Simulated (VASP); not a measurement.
# YZn (Fm-3m) in VASP: single point with PBEsol

Aim: the single point of YZn with PBEsol.

Everything below comes from runs of VASP 6.6.1. Logs are shortened: lines on timing, memory, paths and dates and some standing lists are left out, and cuts for length are marked.

### Step 1. The cell of the first run

The structure is cubic, space group Fm-3m (No. 225). The conventional cell has a = 5.926 Å, b = 5.926 Å, c = 5.926 Å, α = 90.00°, β = 90.00°, γ = 90.00°. Y (site symmetry m-3m) has 6 Zn at 2.96 Å within 3.9 Å. Zn (site symmetry m-3m) has 6 Y at 2.96 Å within 3.9 Å.

### Step 2. Single point, PBEsol

File INCAR:

```
  ALGO = Normal
  EDIFF = 1E-6
  ENCUT = 500
  GGA = PS
  GGA_COMPAT = F
  ISIF = 2
  ISMEAR = 0
  LASPH = T
  LCHARG = F
  LREAL = F
  LWAVE = F
  NBANDS = 18
  NELM = 120
  PREC = Accurate
  SIGMA = 0.1
```

File KPOINTS:

```
k-points
0
Gamma
  6 6 6
```

File POSCAR:

```
YZn
1.0
    0.0000000000      2.9629870000      2.9629870000
    2.9629870000      0.0000000000      2.9629870000
    2.9629870000      2.9629870000      0.0000000000
Y Zn
1 1
Direct
    0.0000000000      0.0000000000      0.0000000000
    0.5000000000      0.5000000000      0.5000000000
```

Potentials or basis: VASP PAW PBE potentials, release 64 (Y_sv, Zn).

Command:

```bash
cat potpaw_PBE.64/Y_sv/POTCAR potpaw_PBE.64/Zn/POTCAR > POTCAR
mpirun -np 1 vasp_std > vasp.out
```

OUTCAR:

```text
EDIFF = 1E-6
   ENCUT = 500
   GGA = PS
   ISIF = 2
   ISMEAR = 0
   LASPH = T
   LREAL = F
   NELM = 120
   PREC = Accurate

 ion  position               nearest neighbor table
   1  0.000  0.000  0.000-   2 2.96   2 2.96   2 2.96   2 2.96   2 2.96   2 2.96
   2  0.500  0.500  0.500-   1 2.96   1 2.96   1 2.96   1 2.96   1 2.96   1 2.96

  LATTYP: Found a face centered cubic cell.
 ALAT       =     5.9259740000

  Lattice vectors:

 A1 = (   0.0000000000,   2.9629870000,   2.9629870000)
 A2 = (   2.9629870000,   0.0000000000,   2.9629870000)
 A3 = (   2.9629870000,   2.9629870000,   0.0000000000)

Analysis of symmetry for initial positions (statically):
=====================================================================
 Subroutine PRICEL returns:
 Original cell was already a primitive cell.

 Routine SETGRP: Setting up the symmetry group for a
 face centered cubic supercell.

 Subroutine GETGRP returns: Found 48 space group operations
 (whereof 48 operations were pure point group operations)
 out of a pool of 48 trial point group operations.

The static configuration has the point symmetry O_h .

Analysis of symmetry for dynamics (positions and initial velocities):
=====================================================================
 Subroutine PRICEL returns:
 Original cell was already a primitive cell.

 Routine SETGRP: Setting up the symmetry group for a
 face centered cubic supercell.

 Subroutine GETGRP returns: Found 48 space group operations
 (whereof 48 operations were pure point group operations)
 out of a pool of 48 trial point group operations.

The dynamic configuration has the point symmetry O_h .

 Subroutine INISYM returns: Found 48 space group operations
 (whereof 48 operations are pure point group operations),
 and found     1 'primitive' translations

----------------------------------------------------------------------------------------

                                     Primitive cell

  volume of cell :      52.0259

  direct lattice vectors                    reciprocal lattice vectors
     0.000000000  2.962987000  2.962987000    -0.168748631  0.168748631  0.168748631
     2.962987000  0.000000000  2.962987000     0.168748631 -0.168748631  0.168748631
     2.962987000  2.962987000  0.000000000     0.168748631  0.168748631 -0.168748631

  length of vectors
     4.190296401  4.190296401  4.190296401     0.292281203  0.292281203  0.292281203

  position of ions in fractional coordinates (direct lattice)
     0.000000000  0.000000000  0.000000000
     0.500000000  0.500000000  0.500000000

  ion indices of the primitive-cell ions
   primitive index   ion index
                 1           1
                 2           2

----------------------------------------------------------------------------------------

 KPOINTS: k-points

Automatic generation of k-mesh.
 Grid dimensions read from file:
 generate k-points for:    6    6    6

 Generating k-lattice:

  Cartesian coordinates                     Fractional coordinates (reciprocal lattice)
    -0.028124772  0.028124772  0.028124772     0.166666667  0.000000000  0.000000000
     0.028124772 -0.028124772  0.028124772     0.000000000  0.166666667  0.000000000
     0.028124772  0.028124772 -0.028124772     0.000000000  0.000000000  0.166666667

  Length of vectors
     0.048713534  0.048713534  0.048713534

  Shift w.r.t. Gamma in fractional coordinates (k-lattice)
     0.000000000  0.000000000  0.000000000

 Subroutine IBZKPT returns following result:
 ===========================================

 Found     16 irreducible k-points:

 Following reciprocal coordinates:
            Coordinates               Weight
  0.000000  0.000000  0.000000      1.000000
  0.166667  0.000000  0.000000      8.000000
  0.333333  0.000000  0.000000      8.000000
  0.500000  0.000000  0.000000      4.000000
  0.166667  0.166667  0.000000      6.000000
  0.333333  0.166667  0.000000     24.000000
[... 8 lines left out ...]
 -0.333333  0.333333  0.166667     24.000000
 -0.333333  0.500000  0.166667     12.000000
   k-points           NKPTS =     16   k-points in BZ     NKDIM =     16   number of bands    NBANDS=     18
   number of dos      NEDOS =    301   number of ions     NIONS =      2
   total plane-waves  NPLWV =  32768
   dimension x,y,z NGX =    32 NGY =   32 NGZ =   32
   dimension x,y,z NGXF=    64 NGYF=   64 NGZF=   64
   ions per type =               1   1
   NGX,Y,Z   is equivalent  to a cutoff of  12.70, 12.70, 12.70 a.u.
   NGXF,Y,Z  is equivalent  to a cutoff of  25.39, 25.39, 25.39 a.u.
 SYSTEM =  unknown system
   PREC   = accura    normal or accurate (medium, high low for compatibility)
   ISTART =      0    job   : 0-new  1-cont  2-samecut
   ICHARG =      2    charge: 1-file 2-atom 10-const
   ISPIN  =      1    spin polarized calculation?
   LNONCOLLINEAR =      F non collinear calculations
   LSORBIT =      F    spin-orbit coupling
   LASPH  =      T    aspherical Exc in radial PAW
   ENCUT  =  500.0 eV  36.75 Ry    6.06 a.u.   7.64  7.64  7.64*2*pi/ulx,y,z
   NELM   =    120;   NELMIN=  2; NELMDL= -5     # of ELM steps
   EDIFF  = 0.1E-05   stopping-criterion for ELM
   LREAL  =      F    real-space projection
   EDIFFG = 0.1E-04   stopping-criterion for IOM
   NSW    =      0    number of steps for IOM
   IBRION =     -1    ionic relax: 0-MD 1-quasi-New 2-CG
   NFREE  =      0    steps in history (QN), initial steepest desc. (CG)
   ISIF   =      2    stress and relaxation
   ISYM   =      2    0-nonsym 1-usesym 2-fastsym
   POTIM  = 0.5000    time-step for ionic-motion
   TEBEG  =    0.0;   TEEND  =   0.0 temperature during run
   PSTRESS=    0.0 pullay stress
   NELECT =      23.0000    total number of electrons
   NUPDOWN=      -1.0000    fix difference up-down
   EMIN   =  10.00;   EMAX   =-10.00  energy-range for DOS
   EFERMI =   0.00;   METHOD = LEGACY
   ISMEAR =     0;   SIGMA  =   0.10  broadening in eV -4-tet -1-fermi 0-gaus
   EFERMI_NEDOS =   21; number of points for ismear=-14 and -15
   IALGO  =     38    algorithm
   IMIX   =      4    mixing-type and parameters
     AMIX     =   0.40;   BMIX     =  1.00
     AMIX_MAG =   1.60;   BMIX_MAG =  1.00
  volume/ion in A,a.u.               =      26.01       175.54
  Fermi-wavevector in a.u.,A,eV,Ry     =   1.247128  2.356730 21.161526  1.555328
  Thomas-Fermi vector in A             =   2.381274
   LORBIT       =      0    0 simple, 1 ext, 2 COOP (PROOUT), +10 PAW based schemes
   GGA     = PS    functional components
   LHFCALC =     F    Hartree Fock is set to
   AEXX    =    0.0000 exact exchange contribution
   IVDW    =     0    specifies the selected vdW correction
   LEPSILON=     F    determine dielectric tensor
   LRPA    =     F    only Hartree local field effects (RPA)
 non-spin polarized calculation
 Gauss-broadening in eV      SIGMA  =   0.10
  energy-cutoff  :      500.00
  volume of cell :       52.03
 maximum number of plane-waves:      1363
 NGX is ok and might be reduce to    32
   NGX = 15   NGY = 15   NGZ = 15

 number of electron      22.9999986 magnetization

 Free energy of the ion-electron system (eV)
  ---------------------------------------------------
  ext. energy  EPLUGINS =         0.00000000
  ---------------------------------------------------
  free energy    TOTEN  =        -8.48378460 eV

  energy without entropy =       -8.47098982  energy(sigma->0) =       -8.47738721

 E-fermi :   2.1647     XC(G=0):  -9.8648

 val. band max:        2.1327679170   @ k =  -0.3333   0.1667   0.0000
 cond. band min:       2.2224470979   @ k =  -0.1667   0.1667   0.0000
 fundamental gap:      0.0896791809
 Fermi energy:         2.1647167626

 k-point     1 :       0.0000    0.0000    0.0000
  band No.  band energies     occupation
      1     -40.6112      2.00000
      2     -20.5484      2.00000
      3     -20.5484      2.00000
      4     -20.5484      2.00000
      5      -5.0097      2.00000
      6      -5.0097      2.00000
[... 10 lines left out ...]
     17       7.1420      0.00000
     18       7.1420      0.00000

 k-point     2 :       0.1667    0.0000    0.0000
  band No.  band energies     occupation
      1     -40.6091      2.00000
      2     -20.5827      2.00000
      3     -20.5536      2.00000
      4     -20.5536      2.00000
      5      -4.9826      2.00000
      6      -4.9826      2.00000
[... 10 lines left out ...]
     17       8.5170      0.00000
     18       8.5170      0.00000

 k-point     3 :       0.3333    0.0000    0.0000
  band No.  band energies     occupation
      1     -40.6048      2.00000
      2     -20.6502      2.00000
      3     -20.5641      2.00000
      4     -20.5641      2.00000
      5      -4.9292      2.00000
      6      -4.9292      2.00000
[... 10 lines left out ...]
     17       9.1434      0.00000
     18      10.4786      0.00000

 k-point     4 :       0.5000    0.0000    0.0000
  band No.  band energies     occupation
      1     -40.6027      2.00000
      2     -20.6835      2.00000
      3     -20.5693      2.00000
      4     -20.5693      2.00000
      5      -4.9039      2.00000
      6      -4.9039      2.00000
[... 10 lines left out ...]
     17       7.8379      0.00000
     18      10.3573      0.00000

 k-point     5 :       0.1667    0.1667    0.0000
  band No.  band energies     occupation
      1     -40.6084      2.00000
      2     -20.5826      2.00000
      3     -20.5605      2.00000
      4     -20.5605      2.00000
      5      -4.9980      2.00000
      6      -4.9706      2.00000
[... 10 lines left out ...]
     17       7.5808      0.00000
     18       8.0416      0.00000

 k-point     6 :       0.3333    0.1667    0.0000
  band No.  band energies     occupation
      1     -40.6049      2.00000
      2     -20.6307      2.00000
      3     -20.5724      2.00000
      4     -20.5717      2.00000
      5      -4.9655      2.00000
      6      -4.9407      2.00000
[... 10 lines left out ...]
     17       8.3371      0.00000
     18       9.4611      0.00000

 k-point     7 :       0.5000    0.1667    0.0000
  band No.  band energies     occupation
      1     -40.6020      2.00000
      2     -20.6687      2.00000
      3     -20.5872      2.00000
      4     -20.5760      2.00000
      5      -4.9246      2.00000
      6      -4.9165      2.00000
[... 10 lines left out ...]
     17       8.6161      0.00000
     18       9.1216      0.00000

 k-point     8 :      -0.3333    0.1667    0.0000
  band No.  band energies     occupation
      1     -40.6027      2.00000
      2     -20.6589      2.00000
      3     -20.5906      2.00000
      4     -20.5692      2.00000
      5      -4.9460      2.00000
      6      -4.8988      2.00000
[... 10 lines left out ...]
     17       8.4934      0.00000
     18       9.0960      0.00000

 k-point     9 :      -0.1667    0.1667    0.0000
  band No.  band energies     occupation
      1     -40.6062      2.00000
      2     -20.6158      2.00000
      3     -20.5741      2.00000
      4     -20.5580      2.00000
      5      -4.9775      2.00000
      6      -4.9320      2.00000
[... 10 lines left out ...]
     17       7.7210      0.00000
     18      10.5679      0.00000

 k-point    10 :       0.3333    0.3333    0.0000
  band No.  band energies     occupation
      1     -40.6028      2.00000
      2     -20.6422      2.00000
      3     -20.5844      2.00000
      4     -20.5844      2.00000
      5      -4.9750      2.00000
      6      -4.9696      2.00000
[... 10 lines left out ...]
     17       7.1580      0.00000
     18       8.7602      0.00000

 k-point    11 :       0.5000    0.3333    0.0000
  band No.  band energies     occupation
      1     -40.6008      2.00000
      2     -20.6566      2.00000
      3     -20.6049      2.00000
      4     -20.5895      2.00000
      5      -4.9664      2.00000
      6      -4.9556      2.00000
[... 10 lines left out ...]
     17       7.1696      0.00000
     18       7.9371      0.00000

 k-point    12 :      -0.3333    0.3333    0.0000
  band No.  band energies     occupation
      1     -40.6007      2.00000
      2     -20.6393      2.00000
      3     -20.6338      2.00000
      4     -20.5820      2.00000
      5      -4.9610      2.00000
      6      -4.9075      2.00000
[... 10 lines left out ...]
     17       7.1802      0.00000
     18       8.8785      0.00000

 k-point    13 :       0.5000    0.5000    0.0000
  band No.  band energies     occupation
      1     -40.6001      2.00000
      2     -20.6678      2.00000
      3     -20.5963      2.00000
      4     -20.5963      2.00000
      5      -4.9878      2.00000
      6      -4.9868      2.00000
[... 10 lines left out ...]
     17       6.1458      0.00000
     18       6.8496      0.00000

 k-point    14 :       0.5000    0.3333    0.1667
  band No.  band energies     occupation
      1     -40.6021      2.00000
      2     -20.6475      2.00000
      3     -20.6010      2.00000
      4     -20.5799      2.00000
      5      -4.9638      2.00000
      6      -4.9240      2.00000
[... 10 lines left out ...]
     17       7.2100      0.00000
     18       9.0344      0.00000

 k-point    15 :      -0.3333    0.3333    0.1667
  band No.  band energies     occupation
      1     -40.6007      2.00000
      2     -20.6508      2.00000
      3     -20.6166      2.00000
      4     -20.5877      2.00000
      5      -4.9599      2.00000
      6      -4.9095      2.00000
[... 10 lines left out ...]
     17       7.7159      0.00000
     18       8.3516      0.00000

 k-point    16 :      -0.3333    0.5000    0.1667
  band No.  band energies     occupation
      1     -40.6001      2.00000
      2     -20.6501      2.00000
      3     -20.6143      2.00000
      4     -20.6002      2.00000
      5      -4.9792      2.00000
      6      -4.9360      2.00000
[... 10 lines left out ...]
     17       6.2542      0.00000
     18       7.8024      0.00000

------------------------ aborting loop because EDIFF is reached ----------------------------------------

  FORCE on cell =-STRESS in cart. coord.  units (eV):
  Direction    XX          YY          ZZ          XY          YZ          ZX
  --------------------------------------------------------------------------------------
  -------------------------------------------------------------------------------------
  Total       -0.8506480     -0.8506480     -0.8506480      0.0000000     -0.0000000      0.0000000
  in kB      -26.1963763    -26.1963763    -26.1963763      0.0000000     -0.0000000      0.0000000
  external PRESSURE =     -26.1963763 kB  Pullay stress =       0.0000000 kB

 VOLUME and BASIS-vectors are now :
 -----------------------------------------------------------------------------
  energy-cutoff  :      500.00
  volume of cell :       52.03
      direct lattice vectors                 reciprocal lattice vectors
     0.000000000  2.962987000  2.962987000    -0.168748631  0.168748631  0.168748631
     2.962987000  0.000000000  2.962987000     0.168748631 -0.168748631  0.168748631
     2.962987000  2.962987000  0.000000000     0.168748631  0.168748631 -0.168748631

 POSITION                                       TOTAL-FORCE (eV/Angst)
 -----------------------------------------------------------------------------------
      0.00000      0.00000      0.00000         0.000000     -0.000000      0.000000
      2.96299      2.96299      2.96299         0.000000      0.000000     -0.000000
 -----------------------------------------------------------------------------------
    total drift:                                0.000000     -0.000000      0.000000

  FREE ENERGIE OF THE ION-ELECTRON SYSTEM (eV)
  ---------------------------------------------------
  free  energy   TOTEN  =        -8.4837846029 eV

  energy  without entropy=       -8.4709898162  energy(sigma->0) =       -8.47738721
```

Wall time 39 s (1 thread of Intel Xeon 8259CL, shared host); peak memory 0.19 GiB.

What came out:

```yaml
Free_energy: -8.4838 eV
Pressure: -2.6 GPa
```

Caveat: the PAW data sets were made with another functional, which shifts forces and pressure a little.
